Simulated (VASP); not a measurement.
# LuIO (P4/nmm) in VASP: notebook

LuIO is run at these levels: LDA; tasks: single point.

Program: VASP 6.6.1. These are calculated values, not measurements. Logs are shortened: lines on timing, memory, paths and dates and some standing lists are left out, and cuts for length are marked.

### 1 The cell of the first run

Symmetry: P4/nmm, No. 129, tetragonal system. The conventional cell has a = 3.858 Å, b = 3.858 Å, c = 9.189 Å, α = 90.00°, β = 90.00°, γ = 90.00°. Within 2.9 Å of Lu (site symmetry 4mm) lie 4 O at 2.20 Å. Within 4.4 Å of I (site symmetry 4mm) lie 5 Lu at 3.31 to 4.02 Å and 4 O at 3.52 Å and 8 I at 3.86 to 4.28 Å. O (site symmetry -4m2) has 4 Lu at 2.20 Å and 4 O at 2.73 Å within 2.9 Å.

### 2 Single point, LDA

The input, INCAR:

```
PREC = Accurate
ENCUT = 520
EDIFF = 1E-6
ISMEAR = 0
SIGMA = 0.01
LREAL = F
LASPH = T
NELM = 80
ALGO = Normal
ISIF = 2
LWAVE = F
LCHARG = T
GGA = CA
LELF = T
LVHAR = T
NBANDS = 47
```

The input, KPOINTS:

```
Automatic mesh
0
Gamma
  3 3 1
```

The input, POSCAR:

```
LuIO
1.0
    3.8585000000      0.0000000000      0.0000000000
    0.0000000000      3.8585000000      0.0000000000
    0.0000000000      0.0000000000      9.1890000000
Lu I O
2 2 2
Direct
    0.0000000000      0.5000000000      0.3838600000
    0.5000000000      0.0000000000      0.6161400000
    0.5000000000      0.0000000000      0.1791800000
    0.0000000000      0.5000000000      0.8208200000
    0.0000000000      0.0000000000      0.5000000000
    0.5000000000      0.5000000000      0.5000000000
```

Potentials or basis: VASP PAW PBE potentials, release 64 (Lu, I, O).

Run with:

```
$ cat potpaw_PBE.64/Lu/POTCAR potpaw_PBE.64/I/POTCAR potpaw_PBE.64/O/POTCAR > POTCAR
$ mpirun -np 1 vasp_std > vasp.out
```

OUTCAR:

```text
PREC = Accurate
   ENCUT = 520
   EDIFF = 1E-6
   ISMEAR = 0
   LREAL = F
   LASPH = T
   NELM = 80
   ISIF = 2
   GGA = CA

 ion  position               nearest neighbor table
   1  0.000  0.500  0.384-   5 2.20   6 2.20   5 2.20   6 2.20   3 3.31   3 3.31   3 3.31   3 3.31
                             2 3.46   2 3.46   2 3.46   2 3.46
   2  0.500  0.000  0.616-   5 2.20   6 2.20   6 2.20   5 2.20   4 3.31   4 3.31   4 3.31   4 3.31
                             1 3.46   1 3.46   1 3.46   1 3.46
   3  0.500  0.000  0.179-   1 3.31   1 3.31   1 3.31   1 3.31
   4  0.000  0.500  0.821-   2 3.31   2 3.31   2 3.31   2 3.31
   5  0.000  0.000  0.500-   1 2.20   2 2.20   1 2.20   2 2.20
   6  0.500  0.500  0.500-   1 2.20   2 2.20   2 2.20   1 2.20

  LATTYP: Found a simple tetragonal cell.
 ALAT       =     3.8585000000
 C/A-ratio  =     2.3814953998

  Lattice vectors:

 A1 = (   3.8585000000,   0.0000000000,   0.0000000000)
 A2 = (   0.0000000000,   3.8585000000,   0.0000000000)
 A3 = (   0.0000000000,   0.0000000000,   9.1890000000)

Analysis of symmetry for initial positions (statically):
=====================================================================
 Subroutine PRICEL returns:
 Original cell was already a primitive cell.

 Routine SETGRP: Setting up the symmetry group for a
 simple tetragonal supercell.

 Subroutine GETGRP returns: Found 16 space group operations
 (whereof  8 operations were pure point group operations)
 out of a pool of 16 trial point group operations.

The static configuration has the point symmetry D_2d.
 The point group associated with its full space group is D_4h.

Analysis of symmetry for dynamics (positions and initial velocities):
=====================================================================
 Subroutine PRICEL returns:
 Original cell was already a primitive cell.

 Routine SETGRP: Setting up the symmetry group for a
 simple tetragonal supercell.

 Subroutine GETGRP returns: Found 16 space group operations
 (whereof  8 operations were pure point group operations)
 out of a pool of 16 trial point group operations.

The dynamic configuration has the point symmetry D_2d.
 The point group associated with its full space group is D_4h.

 Subroutine INISYM returns: Found 16 space group operations
 (whereof  8 operations are pure point group operations),
 and found     1 'primitive' translations

----------------------------------------------------------------------------------------

                                     Primitive cell

  volume of cell :     136.8060

  direct lattice vectors                    reciprocal lattice vectors
     3.858500000  0.000000000  0.000000000     0.259168070  0.000000000  0.000000000
     0.000000000  3.858500000  0.000000000     0.000000000  0.259168070  0.000000000
     0.000000000  0.000000000  9.189000000     0.000000000  0.000000000  0.108825770

  length of vectors
     3.858500000  3.858500000  9.189000000     0.259168070  0.259168070  0.108825770

  position of ions in fractional coordinates (direct lattice)
     0.000000000  0.500000000  0.383860000
     0.500000000  0.000000000  0.616140000
     0.500000000  0.000000000  0.179180000
     0.000000000  0.500000000  0.820820000
     0.000000000  0.000000000  0.500000000
     0.500000000  0.500000000  0.500000000

  ion indices of the primitive-cell ions
   primitive index   ion index
                 1           1
                 2           2
                 3           3
                 4           4
                 5           5
                 6           6

----------------------------------------------------------------------------------------

 KPOINTS: Automatic mesh

Automatic generation of k-mesh.
 Grid dimensions read from file:
 generate k-points for:    3    3    1

 Generating k-lattice:

  Cartesian coordinates                     Fractional coordinates (reciprocal lattice)
     0.086389357  0.000000000  0.000000000     0.333333333  0.000000000  0.000000000
     0.000000000  0.086389357  0.000000000     0.000000000  0.333333333  0.000000000
     0.000000000  0.000000000  0.108825770     0.000000000  0.000000000  1.000000000

  Length of vectors
     0.086389357  0.086389357  0.108825770

  Shift w.r.t. Gamma in fractional coordinates (k-lattice)
     0.000000000  0.000000000  0.000000000

 Subroutine IBZKPT returns following result:
 ===========================================

 Found      3 irreducible k-points:

 Following reciprocal coordinates:
            Coordinates               Weight
  0.000000  0.000000  0.000000      1.000000
  0.333333  0.000000  0.000000      4.000000
  0.333333  0.333333  0.000000      4.000000
   k-points           NKPTS =      3   k-points in BZ     NKDIM =      3   number of bands    NBANDS=     47
   number of dos      NEDOS =    301   number of ions     NIONS =      6
   total plane-waves  NPLWV =  63000
   dimension x,y,z NGX =    30 NGY =   30 NGZ =   70
   dimension x,y,z NGXF=    60 NGYF=   60 NGZF=  140
   ions per type =               2   2   2
   NGX,Y,Z   is equivalent  to a cutoff of  12.93, 12.93, 12.66 a.u.
   NGXF,Y,Z  is equivalent  to a cutoff of  25.85, 25.85, 25.33 a.u.
 SYSTEM =  unknown system
   PREC   = accura    normal or accurate (medium, high low for compatibility)
   ISTART =      0    job   : 0-new  1-cont  2-samecut
   ICHARG =      2    charge: 1-file 2-atom 10-const
   ISPIN  =      1    spin polarized calculation?
   LNONCOLLINEAR =      F non collinear calculations
   LSORBIT =      F    spin-orbit coupling
   LASPH  =      T    aspherical Exc in radial PAW
   ENCUT  =  520.0 eV  38.22 Ry    6.18 a.u.   7.17  7.17 17.09*2*pi/ulx,y,z
   NELM   =     80;   NELMIN=  2; NELMDL= -5     # of ELM steps
   EDIFF  = 0.1E-05   stopping-criterion for ELM
   LREAL  =      F    real-space projection
   EDIFFG = 0.1E-04   stopping-criterion for IOM
   NSW    =      0    number of steps for IOM
   IBRION =     -1    ionic relax: 0-MD 1-quasi-New 2-CG
   NFREE  =      0    steps in history (QN), initial steepest desc. (CG)
   ISIF   =      2    stress and relaxation
   ISYM   =      2    0-nonsym 1-usesym 2-fastsym
   POTIM  = 0.5000    time-step for ionic-motion
   TEBEG  =    0.0;   TEEND  =   0.0 temperature during run
   PSTRESS=    0.0 pullay stress
   NELECT =      76.0000    total number of electrons
   NUPDOWN=      -1.0000    fix difference up-down
   EMIN   =  10.00;   EMAX   =-10.00  energy-range for DOS
   EFERMI =   0.00;   METHOD = LEGACY
   ISMEAR =     0;   SIGMA  =   0.01  broadening in eV -4-tet -1-fermi 0-gaus
   EFERMI_NEDOS =   21; number of points for ismear=-14 and -15
   IALGO  =     38    algorithm
   IMIX   =      4    mixing-type and parameters
     AMIX     =   0.40;   BMIX     =  1.00
     AMIX_MAG =   1.60;   BMIX_MAG =  1.00
  volume/ion in A,a.u.               =      22.80       153.87
  Fermi-wavevector in a.u.,A,eV,Ry     =   1.345791  2.543176 24.642237  1.811153
  Thomas-Fermi vector in A             =   2.473675
   LORBIT       =      0    0 simple, 1 ext, 2 COOP (PROOUT), +10 PAW based schemes
   GGA     = CA    functional components
   LHFCALC =     F    Hartree Fock is set to
   AEXX    =    0.0000 exact exchange contribution
   IVDW    =     0    specifies the selected vdW correction
   LEPSILON=     F    determine dielectric tensor
   LRPA    =     F    only Hartree local field effects (RPA)
 non-spin polarized calculation
 Gauss-broadening in eV      SIGMA  =   0.01
  energy-cutoff  :      520.00
  volume of cell :      136.81
 maximum number of plane-waves:      3686
 NGX is ok and might be reduce to    30
   NGX = 15   NGY = 15   NGZ = 35

 number of electron      76.0000023 magnetization

 Free energy of the ion-electron system (eV)
  ---------------------------------------------------
  ext. energy  EPLUGINS =         0.00000000
  ---------------------------------------------------
  free energy    TOTEN  =       -42.00721804 eV

  energy without entropy =      -42.00721804  energy(sigma->0) =      -42.00721804

 E-fermi :   2.9294     XC(G=0): -10.2707

 val. band max:        2.7302888134   @ k =   0.3333   0.0000   0.0000
 cond. band min:       5.7953692687   @ k =   0.0000   0.0000   0.0000
 fundamental gap:      3.0650804553
 Fermi energy:         2.9294116140

 k-point     1 :       0.0000    0.0000    0.0000
  band No.  band energies     occupation
      1     -51.8501      2.00000
      2     -51.8245      2.00000
      3     -23.1670      2.00000
      4     -22.8006      2.00000
      5     -22.8006      2.00000
      6     -22.7749      2.00000
[... 39 lines left out ...]
     46       9.9250      0.00000
     47       9.9836      0.00000

 k-point     2 :       0.3333    0.0000    0.0000
  band No.  band energies     occupation
      1     -51.8414      2.00000
      2     -51.8286      2.00000
      3     -23.1715      2.00000
      4     -23.0470      2.00000
      5     -22.7492      2.00000
      6     -22.7341      2.00000
[... 39 lines left out ...]
     46       9.0098      0.00000
     47       9.1726      0.00000

 k-point     3 :       0.3333    0.3333    0.0000
  band No.  band energies     occupation
      1     -51.8359      2.00000
      2     -51.8295      2.00000
      3     -23.1794      2.00000
      4     -23.0972      2.00000
      5     -22.8930      2.00000
      6     -22.8264      2.00000
[... 39 lines left out ...]
     46       9.0560      0.00000
     47       9.3042      0.00000

------------------------ aborting loop because EDIFF is reached ----------------------------------------

  FORCE on cell =-STRESS in cart. coord.  units (eV):
  Direction    XX          YY          ZZ          XY          YZ          ZX
  --------------------------------------------------------------------------------------
  -------------------------------------------------------------------------------------
  Total       -2.9400602     -2.9400602     -2.8753992      0.0000000      0.0000000      0.0000000
  in kB      -34.4319437    -34.4319437    -33.6746799      0.0000000      0.0000000      0.0000000
  external PRESSURE =     -34.1795224 kB  Pullay stress =       0.0000000 kB

 VOLUME and BASIS-vectors are now :
 -----------------------------------------------------------------------------
  energy-cutoff  :      520.00
  volume of cell :      136.81
      direct lattice vectors                 reciprocal lattice vectors
     3.858500000  0.000000000  0.000000000     0.259168070  0.000000000  0.000000000
     0.000000000  3.858500000  0.000000000     0.000000000  0.259168070  0.000000000
     0.000000000  0.000000000  9.189000000     0.000000000  0.000000000  0.108825770

 POSITION                                       TOTAL-FORCE (eV/Angst)
 -----------------------------------------------------------------------------------
      0.00000      1.92925      3.52729         0.000000     -0.000000      0.341546
      1.92925      0.00000      5.66171        -0.000000      0.000000     -0.341546
      1.92925      0.00000      1.64649         0.000000      0.000000      0.199857
      0.00000      1.92925      7.54251        -0.000000      0.000000     -0.199857
      0.00000      0.00000      4.59450        -0.000000     -0.000000      0.000000
      1.92925      1.92925      4.59450        -0.000000      0.000000      0.000000
 -----------------------------------------------------------------------------------
    total drift:                                0.000000      0.000000      0.000000

  FREE ENERGIE OF THE ION-ELECTRON SYSTEM (eV)
  ---------------------------------------------------
  free  energy   TOTEN  =       -42.0072180382 eV

  energy  without entropy=      -42.0072180382  energy(sigma->0) =      -42.00721804
```

It took 41 s on 1 thread of Intel Xeon Platinum 8259CL at 2.50GHz (Skylake/Cascade Lake), shared host; peak memory 0.2 GiB.

What came out:

```yaml
Free_energy: -42.0072 eV
Pressure: -3.4 GPa
Largest_force: 0.342 eV/Å
Band_gap_on_the_k_mesh: 3.07 eV, indirect (least direct gap 3.23 eV)
```

Forces in eV/Å, atoms in the order of the input:
```
Lu   0.000  0.000  0.342
Lu   0.000  0.000 -0.342
I    0.000  0.000  0.200
I    0.000  0.000 -0.200
O    0.000  0.000  0.000
O    0.000  0.000  0.000
```

Stress tensor (GPa, compression positive):
```
-3.44  0.00  0.00
 0.00 -3.44  0.00
 0.00  0.00 -3.37
```

Caveat: the k points lie up to 0.68 Å⁻¹ apart; the PAW data sets were made with another functional, which shifts forces and pressure a little; spin-orbit coupling is left out, which moves the levels of the heavy elements.

### 3 Single point, LDA

The input, INCAR:

```
SYSTEM = LuIO
PREC = Accurate
ENCUT = 520
EDIFF = 1E-7
ISMEAR = 0
SIGMA = 0.01
LREAL = .False.
LASPH = .True.
NELM = 80
ALGO = Normal
ISIF = 2
LWAVE = .False.
LCHARG = .False.
GGA = CA
NBANDS = 47
```

The input, KPOINTS:

```
regular mesh
0
Gamma
  6 6 3
  0 0 0
```

POSCAR is that of step 2.

Potentials or basis: VASP PAW PBE potentials, release 64 (Lu, I, O).

Run with:

```
$ cat potpaw_PBE.64/Lu/POTCAR potpaw_PBE.64/I/POTCAR potpaw_PBE.64/O/POTCAR > POTCAR
$ mpirun -np 1 vasp_std > vasp.out
```

It took 3.9 min on 1 thread of Intel Xeon Platinum 8488C (Sapphire Rapids), shared host; peak memory 0.27 GiB.

Results (log left out):

```yaml
Free_energy: -42.2227 eV
Pressure: -3.9 GPa
Largest_force: 0.380 eV/Å
Band_gap_on_the_k_mesh: 3.08 eV, indirect (least direct gap 3.27 eV)
```

Forces in eV/Å, atoms in the order of the input:
```
Lu   0.000  0.000  0.380
Lu   0.000  0.000 -0.380
I    0.000  0.000  0.206
I    0.000  0.000 -0.206
O    0.000  0.000  0.000
O    0.000  0.000  0.000
```

Stress tensor (GPa, compression positive):
```
-4.38  0.00  0.00
 0.00 -4.38  0.00
 0.00  0.00 -3.03
```

Levels at points of the mesh, in eV from the valence-band top:
| k point | band 35 | band 36 | band 37 | band 38 | band 39 | band 40 | band 41 | band 42 |
| --- | --- | --- | --- | --- | --- | --- | --- | --- |
| (0.00, 0.00, 0.00) | -0.60 | -0.41 | -0.17 | -0.17 | 3.10 | 3.52 | 4.24 | 4.39 |
| (0.50, 0.00, 0.00) | -1.43 | -1.43 | -0.06 | -0.06 | 4.69 | 4.69 | 4.79 | 4.79 |
| (0.50, 0.50, 0.00) | -1.76 | -1.76 | -1.07 | -1.07 | 3.08 | 3.08 | 4.45 | 4.45 |

Caveat: the PAW data sets were made with another functional, which shifts forces and pressure a little; spin-orbit coupling is left out, which moves the levels of the heavy elements. LDA gaps usually lie below the measured ones, often by a third to a half.

### 4 Single point, LDA

The input, INCAR:

```
PREC = Accurate
ENCUT = 520
EDIFF = 1E-7
ISMEAR = 0
SIGMA = 0.01
LREAL = False
LASPH = True
NELM = 100
ALGO = Normal
ISIF = 2
LWAVE = False
LCHARG = False
GGA = CA
NBANDS = 47
```

The input, KPOINTS:

```
regular mesh
0
Gamma
  6 6 3
```

POSCAR is that of step 3.

Run with:

```
$ cat potpaw_PBE.64/Lu/POTCAR potpaw_PBE.64/I/POTCAR potpaw_PBE.64/O/POTCAR > POTCAR
$ mpirun -np 1 vasp_std > vasp.out
```

Wall time 3.9 min (1 thread of Intel Xeon Platinum 8488C (Sapphire Rapids), shared host); peak memory 0.27 GiB.

Results (log left out):

```yaml
Free_energy: -42.2227 eV
Pressure: -3.9 GPa
Largest_force: 0.380 eV/Å
Band_gap_on_the_k_mesh: 3.08 eV, indirect (least direct gap 3.27 eV)
```

Forces on the atoms (eV/Å):
```
Lu   0.000  0.000  0.380
Lu   0.000  0.000 -0.380
I    0.000  0.000  0.206
I    0.000  0.000 -0.206
O    0.000  0.000  0.000
O    0.000  0.000  0.000
```

Stress tensor (GPa, compression positive):
```
-4.38  0.00  0.00
 0.00 -4.38  0.00
 0.00  0.00 -3.03
```

Levels at points of the mesh, in eV from the valence-band top:
| k point | band 35 | band 36 | band 37 | band 38 | band 39 | band 40 | band 41 | band 42 |
| --- | --- | --- | --- | --- | --- | --- | --- | --- |
| (0.00, 0.00, 0.00) | -0.60 | -0.41 | -0.17 | -0.17 | 3.10 | 3.52 | 4.24 | 4.39 |
| (0.50, 0.00, 0.00) | -1.43 | -1.43 | -0.06 | -0.06 | 4.69 | 4.69 | 4.79 | 4.79 |
| (0.50, 0.50, 0.00) | -1.76 | -1.76 | -1.07 | -1.07 | 3.08 | 3.08 | 4.45 | 4.45 |

Caveat: the PAW data sets were made with another functional, which shifts forces and pressure a little; spin-orbit coupling is left out, which moves the levels of the heavy elements. A hybrid or GW would open this gap; LDA tends to underestimate it.
